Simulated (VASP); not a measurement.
# B16As15 (a cell with a defect) in VASP: further runs

B16As15 (a cell with a defect) is run at these levels: PBE; tasks: electric field gradients.

All numbers are computed with VASP 6.6.1; they aren't measurements. Logs are shortened: lines on timing, memory, paths and dates and some standing lists are left out, and cuts for length are marked.

### Step 1. The cell of the first run

The cell holds a defect, 31 atoms: a = 8.330 Å, b = 8.330 Å, c = 8.330 Å, α = 109.47°, β = 109.47°, γ = 109.47°.

### Step 2. Electric field gradients, PBE, collinear spin

The input, INCAR:

```
SYSTEM = B16As15
PREC     = Accurate       ! precision mode
ENCUT    = 420            ! plane-wave cutoff, eV
EDIFF    = 1E-8           ! SCF threshold, eV
ISMEAR   = -1             ! smearing method
SIGMA    = 0.01           ! smearing width, eV
LREAL    = .False.        ! projectors in reciprocal space
LASPH    = .True.         ! aspherical terms in the spheres
NELM     = 200            ! most SCF steps
ALGO     = Normal         ! electronic algorithm
ISIF     = 2              ! what is computed and relaxed
LWAVE    = .False.        ! write WAVECAR
LCHARG   = .False.        ! write CHGCAR
ISPIN    = 2              ! spin polarisation
MAGMOM   = 0.01 0.01 0.01 0.12 0.01 0.01 0.01 0.01 0.01 0.01 0.12 0.01 0.01 0.12 0.12 0.01 0 0 0 0 0 0 0 0 0 0 0 0 0 0 0 ! initial moments
LORBIT   = 11             ! projections on sites
NUPDOWN  = 1.0            ! fixed moment
GGA      = PE             ! functional
LEFG     = .True.       
NBANDS   = 86             ! bands
GGA_COMPAT= .False.
```

The input, KPOINTS:

```
Automatic mesh
0
Gamma
  1 1 1
  0.25 0.25 0.25
```

The input, POSCAR:

```
B16As15
1.0
   -4.8093417967      4.8093417967     -4.8093417967
    4.8093417967      4.8093417967      4.8093417967
    4.8093417967     -4.8093417967     -4.8093417967
B As
16 15
Direct
    0.0000000000      0.0000000000      0.7500000000
    0.0000000000      0.2500000000      0.5000000000
    0.0000000000      0.5000000000      0.2500000000
    0.0000000000      0.7500000000      0.0000000000
    0.2500000000      0.0000000000      0.5000000000
    0.2500000000      0.2500000000      0.2500000000
    0.2500000000      0.5000000000      0.0000000000
    0.2500000000      0.7500000000      0.7500000000
    0.5000000000      0.0000000000      0.2500000000
    0.5000000000      0.2500000000      0.0000000000
    0.5000000000      0.5000000000      0.7500000000
    0.5000000000      0.7500000000      0.5000000000
    0.7500000000      0.0000000000      0.0000000000
    0.7500000000      0.2500000000      0.7500000000
    0.7500000000      0.5000000000      0.5000000000
    0.7500000000      0.7500000000      0.2500000000
    0.0000000000      0.0000000000      0.0000000000
    0.0000000000      0.2500000000      0.7500000000
    0.0000000000      0.5000000000      0.5000000000
    0.0000000000      0.7500000000      0.2500000000
    0.2500000000      0.0000000000      0.7500000000
    0.2500000000      0.2500000000      0.5000000000
    0.2500000000      0.5000000000      0.2500000000
    0.2500000000      0.7500000000      0.0000000000
    0.5000000000      0.0000000000      0.5000000000
    0.5000000000      0.2500000000      0.2500000000
    0.5000000000      0.5000000000      0.0000000000
    0.5000000000      0.7500000000      0.7500000000
    0.7500000000      0.0000000000      0.2500000000
    0.7500000000      0.2500000000      0.0000000000
    0.7500000000      0.7500000000      0.5000000000
```

Potentials or basis: VASP PAW PBE potentials, release 64 (B, As).

On the command line:

```
$ cat potpaw_PBE.64/B/POTCAR potpaw_PBE.64/As/POTCAR > POTCAR
$ mpirun -np 1 vasp_std > vasp.out
```

OUTCAR:

```text
SYSTEM = B16As15
   PREC = Accurate
   ENCUT = 420
   EDIFF = 1E-8
   ISMEAR = -1
   LREAL = .False.
   LASPH = .True.
   NELM = 200
   ISIF = 2
   ISPIN = 2
   LORBIT = 11
   NUPDOWN = 1.0
   GGA = PE

 ion  position               nearest neighbor table
   1  0.000  0.000  0.750-  17 2.08  18 2.08  21 2.08  31 2.08
   2  0.000  0.250  0.500-  18 2.08  19 2.08  22 2.08  29 2.08
   3  0.000  0.500  0.250-  19 2.08  20 2.08  23 2.08  30 2.08
   4  0.000  0.750  0.000-  17 2.08  20 2.08  24 2.08
   5  0.250  0.000  0.500-  20 2.08  21 2.08  22 2.08  25 2.08
   6  0.250  0.250  0.250-  17 2.08  22 2.08  23 2.08  26 2.08
   7  0.250  0.500  0.000-  18 2.08  23 2.08  24 2.08  27 2.08
   8  0.250  0.750  0.750-  19 2.08  21 2.08  24 2.08  28 2.08
   9  0.500  0.000  0.250-  24 2.08  25 2.08  26 2.08  29 2.08
  10  0.500  0.250  0.000-  21 2.08  26 2.08  27 2.08  30 2.08
  11  0.500  0.500  0.750-  22 2.08  27 2.08  28 2.08
  12  0.500  0.750  0.500-  23 2.08  25 2.08  28 2.08  31 2.08
  13  0.750  0.000  0.000-  17 2.08  28 2.08  29 2.08  30 2.08
  14  0.750  0.250  0.750-  18 2.08  25 2.08  30 2.08
  15  0.750  0.500  0.500-  19 2.08  26 2.08  31 2.08
  16  0.750  0.750  0.250-  20 2.08  27 2.08  29 2.08  31 2.08
  17  0.000  0.000  0.000-   1 2.08   4 2.08   6 2.08  13 2.08
  18  0.000  0.250  0.750-   1 2.08   2 2.08   7 2.08  14 2.08
  19  0.000  0.500  0.500-   2 2.08   3 2.08   8 2.08  15 2.08
  20  0.000  0.750  0.250-   3 2.08   4 2.08   5 2.08  16 2.08
  21  0.250  0.000  0.750-   1 2.08   5 2.08   8 2.08  10 2.08
[... 8 lines left out ...]
  30  0.750  0.250  0.000-   3 2.08  10 2.08  13 2.08  14 2.08
  31  0.750  0.750  0.500-   1 2.08  12 2.08  15 2.08  16 2.08

  LATTYP: Found a body centered cubic cell.
 ALAT       =     9.6186835934

  Lattice vectors:

 A1 = (  -4.8093417967,   4.8093417967,  -4.8093417967)
 A2 = (   4.8093417967,   4.8093417967,   4.8093417967)
 A3 = (   4.8093417967,  -4.8093417967,  -4.8093417967)

Analysis of symmetry for initial positions (statically):
=====================================================================
 Subroutine PRICEL returns:
 Original cell was already a primitive cell.

 Routine SETGRP: Setting up the symmetry group for a
 body centered cubic supercell.

 Subroutine GETGRP returns: Found 24 space group operations
 (whereof  2 operations were pure point group operations)
 out of a pool of 48 trial point group operations.

The static configuration has the point symmetry C_1h.
 The point group associated with its full space group is T_d .

Analysis of symmetry for dynamics (positions and initial velocities):
=====================================================================
 Subroutine PRICEL returns:
 Original cell was already a primitive cell.

 Routine SETGRP: Setting up the symmetry group for a
 body centered cubic supercell.

 Subroutine GETGRP returns: Found 24 space group operations
 (whereof  2 operations were pure point group operations)
 out of a pool of 48 trial point group operations.

The dynamic configuration has the point symmetry C_1h.
 The point group associated with its full space group is T_d .

Analysis of structural, dynamic, and magnetic symmetry:
=====================================================================
 Subroutine PRICEL returns:
 Original cell was already a primitive cell.

 Routine SETGRP: Setting up the symmetry group for a
 body centered cubic supercell.

 Subroutine GETGRP returns: Found 24 space group operations
 (whereof  2 operations were pure point group operations)
 out of a pool of 48 trial point group operations.

The overall configuration has the point symmetry C_1h.
 The point group associated with its full space group is T_d .

 Subroutine INISYM returns: Found 24 space group operations
 (whereof  2 operations are pure point group operations),
 and found     1 'primitive' translations

----------------------------------------------------------------------------------------

                                     Primitive cell

  volume of cell :     444.9558

  direct lattice vectors                    reciprocal lattice vectors
[... 165 lines left out ...]
  free energy    TOTEN  =      -170.43436233 eV

  energy without entropy =     -170.41526690  energy(sigma->0) =     -170.42481462

 E-fermi :   4.6275     XC(G=0): -10.2944

 val. band max:        4.3310031657   @ k =   0.2500   0.2500   0.2500
 cond. band min:       6.3241438962   @ k =   0.2500   0.2500   0.2500
 fundamental gap:      1.9931407306
 Fermi energy:         6.3172125123

 spin component 1

 k-point     1 :       0.2500    0.2500    0.2500
  band No.  band energies     occupation
      1      -8.7922      1.00000
      2      -8.7922      1.00000
      3      -8.7922      1.00000
      4      -8.3483      1.00000
      5      -6.5980      1.00000
      6      -6.5980      1.00000
[... 65 lines left out ...]
     72       8.1351      0.00000
     73       8.1498      0.00000
 Fermi energy:         4.6275028735

 spin component 2

 k-point     1 :       0.2500    0.2500    0.2500
  band No.  band energies     occupation
      1      -8.7790      1.00000
      2      -8.7790      1.00000
      3      -8.7790      1.00000
      4      -8.3240      1.00000
      5      -6.5865      1.00000
      6      -6.5865      1.00000
[... 65 lines left out ...]
     72       8.1802      0.00000
     73       8.1825      0.00000
 [bands above 73 left out]

------------------------ aborting loop because EDIFF is reached ----------------------------------------

  FORCE on cell =-STRESS in cart. coord.  units (eV):
  Direction    XX          YY          ZZ          XY          YZ          ZX
  --------------------------------------------------------------------------------------
  -------------------------------------------------------------------------------------
  Total       -2.7100444     -2.7100444     -2.7100444     -0.0000000      0.0000000      0.0000000
  in kB       -9.7582078     -9.7582078     -9.7582078     -0.0000000      0.0000000      0.0000000
  external PRESSURE =      -9.7582078 kB  Pullay stress =       0.0000000 kB

 VOLUME and BASIS-vectors are now :
 -----------------------------------------------------------------------------
  energy-cutoff  :      420.00
  volume of cell :      444.96
      direct lattice vectors                 reciprocal lattice vectors
    -4.809341797  4.809341797 -4.809341797     0.000000000  0.103964330 -0.103964330
     4.809341797  4.809341797  4.809341797     0.103964330  0.103964330  0.000000000
     4.809341797 -4.809341797 -4.809341797     0.103964330  0.000000000 -0.103964330

 POSITION                                       TOTAL-FORCE (eV/Angst)
 -----------------------------------------------------------------------------------
      3.60701     -3.60701     -3.60701        -0.024273     -0.101098     -0.024273
      3.60701     -1.20234     -1.20234         0.101098     -0.024273      0.024273
      3.60701      1.20234      1.20234        -0.024273      0.024273      0.101098
      3.60701      3.60701      3.60701         0.465737      0.465737     -0.465737
      1.20234     -1.20234     -3.60701         0.024273      0.101098     -0.024273
      1.20234      1.20234     -1.20234         0.024273      0.024273     -0.101098
[... 23 lines left out ...]
     -2.40467      4.80934     -2.40467         0.182037      0.413080      0.413080
      2.40467      4.80934     -2.40467         0.182037     -0.413080     -0.413080
 -----------------------------------------------------------------------------------
    total drift:                                0.000020      0.000020     -0.000020

  FREE ENERGIE OF THE ION-ELECTRON SYSTEM (eV)
  ---------------------------------------------------
  free  energy   TOTEN  =      -170.4343623286 eV

  energy  without entropy=     -170.4152669035  energy(sigma->0) =     -170.42481462

 Electric field gradients (V/A^2)
---------------------------------------------------------------------
 ion       V_xx      V_yy      V_zz      V_xy      V_xz      V_yz
---------------------------------------------------------------------
   1       0.726    -1.451     0.726     0.666     1.844     0.666
   2      -1.451     0.726     0.726    -0.666     0.666    -1.844
   3       0.726     0.726    -1.451    -1.844    -0.666     0.666
   4      -0.000     0.000     0.000     7.269    -7.269    -7.269
   5       0.726    -1.451     0.726     0.666    -1.844    -0.666
   6       0.726     0.726    -1.451     1.844    -0.666    -0.666
[... 23 lines left out ...]
  30     -15.990     7.995     7.995     3.569     3.568    16.602
  31     -15.990     7.995     7.995    -3.568    -3.569    16.602
---------------------------------------------------------------------

 Electric field gradients after diagonalization (V/A^2)
 (convention: |V_zz| > |V_xx| > |V_yy|)
----------------------------------------------------------------------
 ion       V_xx      V_yy      V_zz     asymmetry (V_yy - V_xx)/ V_zz
----------------------------------------------------------------------
   1      -1.661    -1.119     2.780       0.195
   2      -1.661    -1.118     2.780       0.195
   3      -1.661    -1.119     2.780       0.195
   4      -7.269    -7.269    14.538       0.000
   5      -1.661    -1.118     2.779       0.195
   6      -1.661    -1.118     2.779       0.195
[... 23 lines left out ...]
  30     -16.608    -8.608    25.215       0.317
  31     -16.608    -8.608    25.215       0.317
----------------------------------------------------------------------

           NMR quadrupolar parameters

 Cq : quadrupolar parameter    Cq=e*Q*V_zz/h
 eta: asymmetry parameters     (V_yy - V_xx)/ V_zz
 Q  : nuclear electric quadrupole moment in mb (millibarn)
----------------------------------------------------------------------
 ion       Cq(MHz)       eta       Q (mb)
----------------------------------------------------------------------
   1       0.007       0.195       1.000
   2       0.007       0.195       1.000
   3       0.007       0.195       1.000
   4       0.035       0.000       1.000
   5       0.007       0.195       1.000
   6       0.007       0.195       1.000
[... 23 lines left out ...]
  30       0.061       0.317       1.000
  31       0.061       0.317       1.000
----------------------------------------------------------------------

 total charge

# of ion       s       p       d       tot
------------------------------------------
    1        0.649   1.166   0.000   1.815
    2        0.649   1.166   0.000   1.815
    3        0.649   1.166   0.000   1.815
    4        0.669   1.014   0.000   1.683
    5        0.649   1.166   0.000   1.815
    6        0.649   1.166   0.000   1.815
[... 23 lines left out ...]
   30        1.166   1.651   0.084   2.901
   31        1.166   1.651   0.084   2.901
--------------------------------------------------
tot         27.948  42.824   1.262  72.035

 magnetization (x)

# of ion       s       p       d       tot
------------------------------------------
    1        0.002   0.007   0.000   0.009
    2        0.002   0.007   0.000   0.009
    3        0.002   0.007   0.000   0.009
    4        0.025   0.081   0.000   0.106
    5        0.002   0.007   0.000   0.009
    6        0.002   0.007   0.000   0.009
[... 23 lines left out ...]
   30       -0.001  -0.003   0.003  -0.001
   31       -0.001  -0.003   0.003  -0.001
--------------------------------------------------
tot          0.114   0.390   0.032   0.536
```

It took 4.7 min on 1 thread of Intel Xeon 8259CL, shared host; peak memory 0.55 GiB.

What came out:

```yaml
Free_energy: -170.4344 eV
Pressure: -1.0 GPa
Largest_force: 0.807 eV/Å
Net_moment: 1.00 μB per cell
Site_moments: B +0.01, +0.11 (each value once); As -0.00, +0.01 (each value once) μB
Largest_electric_field_gradient_by_atom: B +2.8, +14.5 (each value once); As +25.2, -23.5 (each value once) V/Å²
Valence_electrons_inside_the_program's_atomic_spheres: B 1.81, 1.68 (each value once); As 2.90
```

Forces on the atoms (eV/Å):
```
B   -0.024 -0.101 -0.024
B    0.101 -0.024  0.024
B   -0.024  0.024  0.101
B    0.466  0.466 -0.466
B    0.024  0.101 -0.024
B    0.024  0.024 -0.101
B    0.024 -0.024  0.101
B    0.024 -0.101  0.024
B    0.101  0.024 -0.024
B   -0.024  0.101  0.024
B    0.466 -0.466  0.466
B   -0.024 -0.024 -0.101
B   -0.101 -0.024 -0.024
B   -0.466 -0.466 -0.466
B   -0.466  0.466  0.466
B   -0.101  0.024  0.024
As  -0.413 -0.413  0.182
As   0.413  0.182  0.413
As   0.413 -0.413 -0.182
As  -0.413 -0.182  0.413
As   0.000  0.000  0.000
As  -0.182  0.413 -0.413
As   0.000  0.000  0.000
As  -0.182 -0.413  0.413
As   0.413  0.413  0.182
As   0.413 -0.182 -0.413
As  -0.413  0.413 -0.182
As  -0.413  0.182 -0.413
As   0.000  0.000  0.000
As   0.182  0.413  0.413
As   0.182 -0.413 -0.413
```

Electric field gradients, principal values (V/Å²):
| atom | least | middle | greatest (by size) |
| --- | --- | --- | --- |
| 1 B | -1.119 | -1.661 | 2.780 |
| 2 B | -1.118 | -1.661 | 2.780 |
| 3 B | -1.119 | -1.661 | 2.780 |
| 4 B | -7.269 | -7.269 | 14.538 |
| 5 B | -1.118 | -1.661 | 2.779 |
| 6 B | -1.118 | -1.661 | 2.779 |
| 7 B | -1.119 | -1.661 | 2.780 |
| 8 B | -1.119 | -1.661 | 2.780 |
| 9 B | -1.118 | -1.661 | 2.779 |
| 10 B | -1.118 | -1.661 | 2.780 |
| 11 B | -7.269 | -7.269 | 14.538 |
| 12 B | -1.118 | -1.661 | 2.780 |
| 13 B | -1.119 | -1.661 | 2.780 |
| 14 B | -7.269 | -7.269 | 14.538 |
| 15 B | -7.269 | -7.269 | 14.538 |
| 16 B | -1.119 | -1.661 | 2.780 |
| 17 As | -8.609 | -16.608 | 25.217 |
| 18 As | -8.608 | -16.608 | 25.215 |
| 19 As | -8.608 | -16.608 | 25.215 |
| 20 As | -8.609 | -16.608 | 25.217 |
| 21 As | 11.754 | 11.755 | -23.509 |
| 22 As | -8.609 | -16.607 | 25.216 |
| 23 As | 11.754 | 11.755 | -23.509 |
| 24 As | -8.609 | -16.608 | 25.217 |
| 25 As | -8.609 | -16.607 | 25.216 |
| 26 As | -8.609 | -16.607 | 25.216 |
| 27 As | -8.608 | -16.608 | 25.215 |
| 28 As | -8.608 | -16.608 | 25.215 |
| 29 As | 11.754 | 11.755 | -23.509 |
| 30 As | -8.608 | -16.608 | 25.215 |
| 31 As | -8.608 | -16.608 | 25.215 |

Caveat: the k points lie up to 0.92 Å⁻¹ apart; without QUAD_EFG the Cq values of the log hold for a quadrupole moment of 1 mb, not for the nuclei; the total moment is fixed, so each spin has its own Fermi level.

(Part 1 of 2 ends here.)
